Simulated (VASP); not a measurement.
# NaHg3 (Fm-3m) in VASP: a series of runs, part 2 of 3

VASP 6.6.1.

**4. Single point, BLYP+D3(BJ)**

This run uses another cell than the first one, of 24.02 Å³/atom.

The input, INCAR:

```
SYSTEM = NaHg3
PREC     = Accurate       ! precision mode
ENCUT    = 520            ! plane-wave cutoff, eV
EDIFF    = 1E-6           ! SCF threshold, eV
ISMEAR   = 1              ! smearing method
SIGMA    = 0.1            ! smearing width, eV
LREAL    = .FALSE.        ! projectors in reciprocal space
LASPH    = .TRUE.         ! aspherical terms in the spheres
NELM     = 80             ! most SCF steps
ALGO     = Normal         ! electronic algorithm
ISIF     = 2              ! what is computed and relaxed
LWAVE    = .FALSE.        ! write WAVECAR
LCHARG   = .FALSE.        ! write CHGCAR
GGA      = B5             ! functional
ALDAX    = 1.0          
AGGAX    = 1.0          
AGGAC    = 1.0          
ALDAC    = 0.0          
IVDW     = 12             ! dispersion correction
VDW_S6   = 1.0          
VDW_S8   = 2.6996       
VDW_A1   = 0.4298       
VDW_A2   = 4.2359       
NBANDS   = 30             ! bands
```

The input, KPOINTS:

```
Automatic mesh
0
G
  6 6 6
  0 0 0
```

The input, POSCAR:

```
NaHg3
1.0
    0.0000000000      3.6350500397      3.6350500397
    3.6350500397      0.0000000000      3.6350500397
    3.6350500397      3.6350500397      0.0000000000
Na Hg
1 3
Direct
    0.0000000000      0.0000000000      0.0000000000
    0.2500000000      0.2500000000      0.2500000000
    0.7500000000      0.7500000000      0.7500000000
    0.5000000000      0.5000000000      0.5000000000
```

Potentials or basis: VASP PAW PBE potentials, release 64 (Na_pv, Hg).

Run with:

```sh
$ cat potpaw_PBE.64/Na_pv/POTCAR potpaw_PBE.64/Hg/POTCAR > POTCAR
$ mpirun -np 1 vasp_std > vasp.out
```

OUTCAR:

```text
SYSTEM = NaHg3
   PREC = Accurate
   ENCUT = 520
   EDIFF = 1E-6
   ISMEAR = 1
   LREAL = .FALSE.
   LASPH = .TRUE.
   NELM = 80
   ISIF = 2
   GGA = B5
   IVDW = 12
 IVDW          = 12

 ion  position               nearest neighbor table
   1  0.000  0.000  0.000-   3 3.15   3 3.15   3 3.15   2 3.15   3 3.15   2 3.15   2 3.15   2 3.15

   2  0.250  0.250  0.250-   1 3.15   1 3.15   1 3.15   1 3.15   4 3.15   4 3.15   4 3.15   4 3.15
                             3 3.64   3 3.64   3 3.64   3 3.64   3 3.64   3 3.64
   3  0.750  0.750  0.750-   4 3.15   4 3.15   4 3.15   1 3.15   4 3.15   1 3.15   1 3.15   1 3.15
                             2 3.64   2 3.64   2 3.64   2 3.64   2 3.64   2 3.64
   4  0.500  0.500  0.500-   2 3.15   2 3.15   2 3.15   2 3.15   3 3.15   3 3.15   3 3.15   3 3.15

  LATTYP: Found a face centered cubic cell.
 ALAT       =     7.2701000794

  Lattice vectors:

 A1 = (   0.0000000000,   3.6350500397,   3.6350500397)
 A2 = (   3.6350500397,   0.0000000000,   3.6350500397)
 A3 = (   3.6350500397,   3.6350500397,   0.0000000000)

Analysis of symmetry for initial positions (statically):
=====================================================================
 Subroutine PRICEL returns:
 Original cell was already a primitive cell.

 Routine SETGRP: Setting up the symmetry group for a
 face centered cubic supercell.

 Subroutine GETGRP returns: Found 48 space group operations
 (whereof 48 operations were pure point group operations)
 out of a pool of 48 trial point group operations.

The static configuration has the point symmetry O_h .

Analysis of symmetry for dynamics (positions and initial velocities):
=====================================================================
 Subroutine PRICEL returns:
 Original cell was already a primitive cell.

 Routine SETGRP: Setting up the symmetry group for a
 face centered cubic supercell.

 Subroutine GETGRP returns: Found 48 space group operations
 (whereof 48 operations were pure point group operations)
 out of a pool of 48 trial point group operations.

The dynamic configuration has the point symmetry O_h .

 Subroutine INISYM returns: Found 48 space group operations
 (whereof 48 operations are pure point group operations),
 and found     1 'primitive' translations

----------------------------------------------------------------------------------------

                                     Primitive cell

  volume of cell :      96.0641

  direct lattice vectors                    reciprocal lattice vectors
     0.000000000  3.635050040  3.635050040    -0.137549688  0.137549688  0.137549688
     3.635050040  0.000000000  3.635050040     0.137549688 -0.137549688  0.137549688
     3.635050040  3.635050040  0.000000000     0.137549688  0.137549688 -0.137549688

  length of vectors
     5.140737066  5.140737066  5.140737066     0.238243049  0.238243049  0.238243049

  position of ions in fractional coordinates (direct lattice)
     0.000000000  0.000000000  0.000000000
     0.250000000  0.250000000  0.250000000
     0.750000000  0.750000000  0.750000000
     0.500000000  0.500000000  0.500000000

  ion indices of the primitive-cell ions
   primitive index   ion index
                 1           1
                 2           2
                 3           3
                 4           4

[... 25 lines left out ...]

 Following reciprocal coordinates:
            Coordinates               Weight
  0.000000  0.000000  0.000000      1.000000
  0.166667  0.000000  0.000000      8.000000
  0.333333  0.000000  0.000000      8.000000
  0.500000  0.000000  0.000000      4.000000
  0.166667  0.166667  0.000000      6.000000
  0.333333  0.166667  0.000000     24.000000
[... 8 lines left out ...]
 -0.333333  0.333333  0.166667     24.000000
 -0.333333  0.500000  0.166667     12.000000
   k-points           NKPTS =     16   k-points in BZ     NKDIM =     16   number of bands    NBANDS=     30
   number of dos      NEDOS =    301   number of ions     NIONS =      4
   total plane-waves  NPLWV =  64000
   dimension x,y,z NGX =    40 NGY =   40 NGZ =   40
   dimension x,y,z NGXF=    80 NGYF=   80 NGZF=   80
   ions per type =               1   3
   NGX,Y,Z   is equivalent  to a cutoff of  12.94, 12.94, 12.94 a.u.
   NGXF,Y,Z  is equivalent  to a cutoff of  25.87, 25.87, 25.87 a.u.
 SYSTEM =  NaHg3
   PREC   = accura    normal or accurate (medium, high low for compatibility)
   ISTART =      0    job   : 0-new  1-cont  2-samecut
   ICHARG =      2    charge: 1-file 2-atom 10-const
   ISPIN  =      1    spin polarized calculation?
   LNONCOLLINEAR =      F non collinear calculations
   LSORBIT =      F    spin-orbit coupling
   LASPH  =      T    aspherical Exc in radial PAW
   ENCUT  =  520.0 eV  38.22 Ry    6.18 a.u.   9.56  9.56  9.56*2*pi/ulx,y,z
   NELM   =     80;   NELMIN=  2; NELMDL= -5     # of ELM steps
   EDIFF  = 0.1E-05   stopping-criterion for ELM
   LREAL  =      F    real-space projection
   EDIFFG = 0.1E-04   stopping-criterion for IOM
   NSW    =      0    number of steps for IOM
   IBRION =     -1    ionic relax: 0-MD 1-quasi-New 2-CG
   NFREE  =      0    steps in history (QN), initial steepest desc. (CG)
   ISIF   =      2    stress and relaxation
   ISYM   =      2    0-nonsym 1-usesym 2-fastsym
   POTIM  = 0.5000    time-step for ionic-motion
   TEBEG  =    0.0;   TEEND  =   0.0 temperature during run
   PSTRESS=    0.0 pullay stress
   NELECT =      43.0000    total number of electrons
   NUPDOWN=      -1.0000    fix difference up-down
   EMIN   =  10.00;   EMAX   =-10.00  energy-range for DOS
   EFERMI =   0.00;   METHOD = LEGACY
   ISMEAR =     1;   SIGMA  =   0.10  broadening in eV -4-tet -1-fermi 0-gaus
   EFERMI_NEDOS =   21; number of points for ismear=-14 and -15
   IALGO  =     38    algorithm
   IMIX   =      4    mixing-type and parameters
     AMIX     =   0.40;   BMIX     =  1.00
     AMIX_MAG =   1.60;   BMIX_MAG =  1.00
  volume/ion in A,a.u.               =      24.02       162.07
  Fermi-wavevector in a.u.,A,eV,Ry     =   1.252306  2.366516 21.337626  1.568271
  Thomas-Fermi vector in A             =   2.386213
   LORBIT       =      0    0 simple, 1 ext, 2 COOP (PROOUT), +10 PAW based schemes
   GGA     = B5    functional components
   LHFCALC =     F    Hartree Fock is set to
   AEXX    =    0.0000 exact exchange contribution
   IVDW    =    12    specifies the selected vdW correction
   LEPSILON=     F    determine dielectric tensor
   LRPA    =     F    only Hartree local field effects (RPA)
 non-spin polarized calculation
 Methfessel and Paxton  Order N= 1 SIGMA  =   0.10
  energy-cutoff  :      520.00
  volume of cell :       96.06
 maximum number of plane-waves:      2637
 NGX is ok and might be reduce to    40
   NGX = 19   NGY = 19   NGZ = 19

 number of electron      42.9999999 magnetization

 Free energy of the ion-electron system (eV)
  ---------------------------------------------------
  ext. energy  EPLUGINS =         0.00000000
  ---------------------------------------------------
  free energy    TOTEN  =        -0.84644803 eV

  energy without entropy =       -0.84396827  energy(sigma->0) =       -0.84562144

 E-fermi :   2.9203     XC(G=0):  -9.4669

 val. band max:        2.9059402015   @ k =   0.5000   0.3333   0.0000
 cond. band min:       2.9982290013   @ k =   0.1667   0.0000   0.0000
 fundamental gap:      0.0922887997
 Fermi energy:         2.9203134373

 k-point     1 :       0.0000    0.0000    0.0000
  band No.  band energies     occupation
      1     -22.0923      2.00000
      2     -22.0923      2.00000
      3     -22.0923      2.00000
      4      -5.3193      2.00000
      5      -4.7308      2.00000
      6      -4.7308      2.00000
[... 517 lines left out ...]
     29      12.2826      0.00000
     30      12.3229      0.00000

------------------------ aborting loop because EDIFF is reached ----------------------------------------

 Edisp (eV)   -3.43505

 E8    (eV) :    -2.5846

  FORCE on cell =-STRESS in cart. coord.  units (eV):
  Direction    XX          YY          ZZ          XY          YZ          ZX
  --------------------------------------------------------------------------------------
  -------------------------------------------------------------------------------------
  Total       0.12265     0.12265     0.12265     0.00000     0.00000     0.00000
  in kB       2.04566     2.04566     2.04566     0.00000     0.00000     0.00000
  external pressure =        2.05 kB  Pullay stress =        0.00 kB

 VOLUME and BASIS-vectors are now :
 -----------------------------------------------------------------------------
  energy-cutoff  :      520.00
  volume of cell :       96.06
      direct lattice vectors                 reciprocal lattice vectors
     0.000000000  3.635050040  3.635050040    -0.137549688  0.137549688  0.137549688
     3.635050040  0.000000000  3.635050040     0.137549688 -0.137549688  0.137549688
     3.635050040  3.635050040  0.000000000     0.137549688  0.137549688 -0.137549688

 POSITION                                       TOTAL-FORCE (eV/Angst)
 -----------------------------------------------------------------------------------
      0.00000      0.00000      0.00000         0.000000     -0.000000      0.000000
      1.81753      1.81753      1.81753        -0.000000     -0.000000     -0.000000
      5.45258      5.45258      5.45258         0.000000      0.000000      0.000000
      3.63505      3.63505      3.63505         0.000000     -0.000000      0.000000
 -----------------------------------------------------------------------------------
    total drift:                               -0.000000      0.000000      0.000000

  FREE ENERGIE OF THE ION-ELECTRON SYSTEM (eV)
  ---------------------------------------------------
  free  energy   TOTEN  =        -4.2814958268 eV

  energy  without entropy=       -4.2790160743  energy(sigma->0) =       -4.28066924
```

It took 40 s on 1 thread of AMD EPYC 9R45 (Zen 5), shared host; peak memory 0.22 GiB.

Results:

| Property | Result |
| --- | --- |
| Free energy | -4.2815 eV |
| Pressure | 0.2 GPa |
| Band gap on the k mesh | zero (an odd number of electrons rules out a gap without spin polarisation) |
| Dispersion energy per atom | -0.859 eV |

Levels at points of the mesh, in eV from the Fermi level:
| k point | band 17 | band 18 | band 19 | band 20 | band 21 | band 22 | band 23 | band 24 | band 25 | band 26 |
| --- | --- | --- | --- | --- | --- | --- | --- | --- | --- | --- |
| (0.00, 0.00, 0.00) | -6.34 | -6.34 | -6.34 | -1.06 | 0.91 | 2.55 | 2.55 | 2.55 | 3.62 | 3.62 |
| (0.50, 0.00, 0.00) | -6.22 | -6.22 | -5.25 | -5.23 | -0.56 | 1.55 | 1.55 | 2.38 | 3.26 | 3.26 |
| (0.50, 0.50, 0.00) | -6.15 | -6.15 | -4.83 | -4.35 | -2.17 | -0.75 | -0.75 | 1.92 | 7.52 | 7.52 |

Caveat: the PAW data sets were made with another functional, which shifts forces and pressure a little; spin-orbit coupling is left out, which moves the levels of the heavy elements.

**5. Relaxation of cell and atoms, BLYP+D3(BJ)**

This run uses another cell than the first one, of 24.54 Å³/atom.

The input, INCAR:

```
SYSTEM = NaHg3
  PREC = Accurate
  ENCUT = 600
  EDIFF = 1E-6
  ISMEAR = 1
  SIGMA = 0.1
  LREAL = .False.
  LASPH = .True.
  NELM = 80
  ALGO = Normal
  ISIF = 3
  LWAVE = .False.
  LCHARG = .False.
  GGA = B5
  ALDAX = 1.0
  AGGAX = 1.0
  AGGAC = 1.0
  ALDAC = 0.0
  IVDW = 12
  VDW_S6 = 1.0
  VDW_S8 = 2.6996
  VDW_A1 = 0.4298
  VDW_A2 = 4.2359
  IBRION = 2
  NSW = 80
  EDIFFG = -0.01
```

The input, KPOINTS:

```
regular mesh
0
Gamma
  6 6 6
  0 0 0
```

The input, POSCAR:

```
NaHg3
1.0
    0.0000000000      3.6610784400      3.6610784400
    3.6610784400      0.0000000000      3.6610784400
    3.6610784400      3.6610784400      0.0000000000
Na Hg
1 3
Direct
    0.0000000000      0.0000000000      0.0000000000
    0.2500000000      0.2500000000      0.2500000000
    0.7500000000      0.7500000000      0.7500000000
    0.5000000000      0.5000000000      0.5000000000
```

Run with:

```sh
$ cat potpaw_PBE.64/Na_pv/POTCAR potpaw_PBE.64/Hg/POTCAR > POTCAR
$ mpirun -np 1 vasp_std > vasp.out
```

It took 1.7 min on 1 thread of AMD EPYC 9R45 (Zen 5), shared host; peak memory 0.25 GiB.

Results (log left out):

| Item | Value |
| --- | --- |
| Free energy | -4.2822 eV |
| Relaxed volume | 24.26 Å³/atom |
| Relaxed cell | a = 5.158 Å, b = 5.158 Å, c = 5.158 Å, α = 60.00°, β = 60.00°, γ = 60.00° |
| Space group after relaxing (to 0.1 Å) | Fm-3m (No. 225) |
| Energy gained by relaxing | 0.2 meV/atom |
| Ionic steps | 3 |
| Pressure after relaxing | 0.0 GPa |
| Band gap on the k mesh | zero (an odd number of electrons rules out a gap without spin polarisation) |
| Dispersion energy per atom | -0.850 eV |

The path:
```
step  energy change (eV)  largest force (eV/Å)  pressure (GPa)  volume (Å³)
   1              0.0000                0.0000           -0.27        98.14
   2             -0.0007                0.0000           -0.13        97.55
   3             -0.0009                0.0000            0.01        97.03
```

Final structure:
```
Na Hg
1.0
     0.00000    3.64718    3.64718
     3.64718    0.00000    3.64718
     3.64718    3.64718    0.00000
Na Hg
1 3
Direct
  0.00000 0.00000 0.00000
  0.25000 0.25000 0.25000
  0.75000 0.75000 0.75000
  0.50000 0.50000 0.50000
```

Levels at points of the mesh, in eV from the Fermi level:
| k point | band 19 | band 20 | band 21 | band 22 | band 23 | band 24 |
| --- | --- | --- | --- | --- | --- | --- |
| (0.00, 0.00, 0.00) | -6.33 | -1.08 | 0.87 | 2.55 | 2.55 | 2.55 |
| (0.50, 0.00, 0.00) | -5.21 | -5.21 | -0.59 | 1.56 | 1.56 | 2.36 |
| (0.50, 0.50, 0.00) | -4.81 | -4.32 | -2.18 | -0.72 | -0.72 | 1.89 |

Caveat: the PAW data sets were made with another functional, which shifts forces and pressure a little; spin-orbit coupling is left out, which moves the levels of the heavy elements.

(Continued in part 3 of 3.)

The gap in the log of VASP goes by the Fermi energy; the results here count the filled bands.